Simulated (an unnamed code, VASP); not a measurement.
# WS2: VASP beside the unnamed code, part 2 of 2

Wanted: the spread between two codes on one cell, functional and k mesh. The structure shown is the start of the unnamed-code relaxation below; VASP solves that cell, so the two are compared at the walk's first step. Other levels of theory on this material are compared in a session of their own.

VASP 6.6.1 and the unnamed code.

So far. Step 4 (Comparison): The forces differ by 34 meV/Å r.m.s., which is 20.4 % of the r.m.s. force of 0.168 eV/Å (both taken over all components). Where the cell holds vacuum, a pressure given here is an average over it and none of the material.

## Step 5: unnamed code: relaxation, r2SCAN

Level of this step: the unnamed code beside VASP: Kohn-Sham DFT, plane waves, r2SCAN (unnamed code).

The two programs are compared at the cell with which this relaxation starts, whose forces are those of its first step.

The structure compared here is the start of the unnamed-code relaxation; VASP solves that cell, so the two are compared at the walk's first step.

input.yaml reads:

```yaml
crystal:
  lattice:
    - [3.153199436, 0.0, 0.0]
    - [-1.576599718, 2.730750814, 0.0]
    - [0.0, 0.0, 19.142365]
  atoms:
    - { symbol: S, position: [0.666666667, 0.333333333, 0.582078808] }
    - { symbol: W, position: [0.333333333, 0.666666667, 0.5] }
    - { symbol: S, position: [0.666666667, 0.333333333, 0.417921192] }
kpoints:
  mp_grid: { grid: [12, 12, 1] }
scf:
  occupations: { method: fermi_dirac, width: 0.02 }
  n_extra_bands: 8
hamiltonian:
  xc: r2scan
  pseudopotentials: { kind: paw }
output:
  forces: true
  write_potential: true
  volumetric_format: []
relax:
  f_tol: 0.01
  max_steps: 40
  cell: { fix: [c, alpha, beta] }
```

Started as:

```sh
> dft run input.yaml --threads 4 --pin off --max-ram 8192MiB --backend cpu --events-out ev --progress --plain --runs-dir out
```

Numbers of over 12 decimals in the logs are rounded to 6 here.

What it wrote:

```text
[...]
Crystal: 3 atoms, lattice volume = 164.827 Å³
Basis set: ecut = 500 eV, 4149 PW (Γ), exchange–correlation on 96×96×576 points (64 copies of the dense FFT grid, shifted against one another)
Bands: 21, of which v1, the nominal top of the filled ones, is band 13 counted from 1 (12 counted from 0)
Symmetry: 12 space group operations
[...]
--- Relaxed structure (4 steps of the walk, 3 accepted, 1 SCFs on fresh bases) ---
[...]
cell:  # Å, volume = 167.7503 Å³
    - [3.181036, 0, 0.0]
    - [-1.590518, 2.754858, 0.0]
    - [0.0, 0.0, 19.142365]
  atoms:
    - { symbol: S, position: [0.666667, 0.333333, 0.581452] }
    - { symbol: W, position: [0.333333, 0.666667, 0.500000] }
    - { symbol: S, position: [0.666667, 0.333333, 0.418548] }
[key lines of the parts left out:]
SCF converged after 9 iterations
Free energy (F): -12211.613758 eV
Fermi energy:    0.381515 eV
P = ⅓ Tr σ = -0.0007 GPa (-0.007 kbar)
```

Run time: 15 s. Hardware: 4 threads of Intel Xeon at 2.80GHz (Skylake/Cascade Lake), shared host; peak memory 0.81 GiB.

## Step 6: VASP: single point, r2SCAN, start cell

The same cell, functional, mesh and smearing now go to VASP, with its own data sets.

INCAR reads:

```
SYSTEM = WS2
PREC = Accurate
ENCUT = 580
EDIFF = 1E-06
NELM = 120
ISMEAR = -1
SIGMA = 0.02
LREAL = .FALSE.
ALGO = Normal
METAGGA = R2SCAN
LASPH = .TRUE.
NBANDS = 15
LORBIT = 11
LWAVE = .FALSE.
LCHARG = .FALSE.
ISIF = 2
GGA_COMPAT = .FALSE.
EFERMI = MIDGAP
LMIXTAU = .TRUE.
KPAR = 2
```

POSCAR reads:

```
WS2
1.0
    3.1531990000      0.0000000000      0.0000000000
   -1.5766000000      2.7307510000      0.0000000000
    0.0000000000      0.0000000000     19.1423650000
S W
2 1
Direct
    0.6666668171      0.3333332113      0.5820788079
    0.6666668171      0.3333332113      0.4179211921
    0.3333335001      0.6666667887      0.5000000261
```

KPOINTS reads:

```
Automatic mesh
0
Gamma
12 12 1
0 0 0
```

The projector-augmented-wave data sets are S and W (PBE family, release 64).

Started as:

```sh
> mpirun -np 2 vasp_std
```

What it wrote:

```text
[banner, memory and clock lines left out]
running    2 mpi-ranks, on    1 nodes
[...]
[... a notice as in an earlier step ...]

 LDA part: xc-table for (None), standard interpolation
 POSCAR, INCAR and KPOINTS ok, starting setup
[...]
entering main loop
       N       E                     dE             d eps       ncg     rms          rms(c)
DAV:   1     0.819692730097E+02    0.81969E+02   -0.67285E+03   570   0.980E+02
DAV:   2    -0.593895720686E+02   -0.14136E+03   -0.13210E+03   883   0.199E+02
DAV:   3    -0.732569088358E+02   -0.13867E+02   -0.13720E+02   816   0.693E+01
DAV:   4    -0.735102153125E+02   -0.25331E+00   -0.25267E+00   682   0.111E+01
[...]
DAV:  44    -0.701321299620E+02   -0.32463E-05   -0.59509E-07   481   0.787E-03    0.239E-03
DAV:  45    -0.701321349506E+02   -0.49887E-05   -0.73778E-06   605   0.269E-02    0.242E-03
DAV:  46    -0.701321357117E+02   -0.76105E-06   -0.90530E-07   534   0.131E-02
   1 F= -.70132136E+02 E0= -.70132136E+02  d E =0.000000E+00
```

Hardware: 2 MPI ranks of Intel Xeon Platinum 8559C (Emerald Rapids), shared host.

OUTCAR, selected parts (step 6):

```text
  Total        0.6216881      0.6216883     -0.3544794     -0.0000001      0.0000000      0.0000000
  in kB        6.0430203      6.0430228     -3.4456610     -0.0000011      0.0000000      0.0000000
  external PRESSURE =       2.8801274 kB  Pullay stress =       0.0000000 kB

 POSITION                                       TOTAL-FORCE (eV/Angst)
 -----------------------------------------------------------------------------------
      1.57660      0.91025     11.14236         0.000000      0.000000     -0.108883
      1.57660      0.91025      8.00000        -0.000000     -0.000000      0.108883
      0.00000      1.82050      9.57118        -0.000000      0.000000      0.000000
 -----------------------------------------------------------------------------------
    total drift:                               -0.000700      0.000348     -0.000140

  FREE ENERGIE OF THE ION-ELECTRON SYSTEM (eV)
  ---------------------------------------------------
  free  energy   TOTEN  =       -70.1321357117 eV

  energy  without entropy=      -70.1321357117  energy(sigma->0) =      -70.13213571

[... 1 part as in an earlier step ...]

[... 2 further parts left out ...]
[key lines of the parts left out:]
E-fermi :  -1.1558
```

## Step 7: Differences

What differs besides the data sets and the points named for the pairs above, as far as they apply: VASP keeps PBE cores, the unnamed code makes them for the functional; the data sets hold 26 valence electrons in the unnamed code (on its default PAW (the set named soft_2) files) and 18 in VASP; the cutoff is 500 eV in the unnamed code and 580 eV in VASP. Total energies have different zeros and are not compared.

Forces (eV/Å; atoms numbered as in POSCAR):

```
atom       unnamed x, y, z          VASP x, y, z
  S1  0.000, 0.000, -0.052  0.000, 0.000, -0.109
  S2   0.000, 0.000, 0.052   0.000, 0.000, 0.109
  W3   0.000, 0.000, 0.000   0.000, 0.000, 0.000
```

The forces differ by 27 meV/Å r.m.s., which is 52.0 % of the r.m.s. force of 0.051 eV/Å (both taken over all components). Where the cell holds vacuum, a pressure given here is an average over it and none of the material.

## Step 8: What came out

```
r.m.s. force difference (single point, RPBE, start cell)   : 34 meV/Å
r.m.s. force difference (single point, r2SCAN, start cell) : 27 meV/Å
```

The r.m.s. force difference is 34 meV/Å (single point, RPBE, start cell), beyond the 12 meV/Å picked in this series as the mark of a large difference. The data sets hold unlike numbers of valence electrons (26 in the unnamed code and 18 in VASP), so part of the differences may come from the potentials. What causes the difference of the single point, RPBE, start cell pair stays open here. What causes the difference of the single point, r2SCAN, start cell pair stays open here. 8 further pairs of this series are not shown here. Such differences can come from data sets, numerical settings and the points named under the comparisons, not from the functional's error against experiment.

[Lines on the potential files, build, host, timing and source positions are cut from VASP's logs without a mark.]

[Logs are printed without paths, hosts, clocks, repeated set-up lines and the standing remarks that a program may print on its own settings, such as how far it seeks lower states.]

[Hosts, paths, dates, database ids (printed as entryN), source tags and the programs' standing remarks are cut or masked in the printed files.]

[VASP runs that did not converge can be left out without a line of their own.]
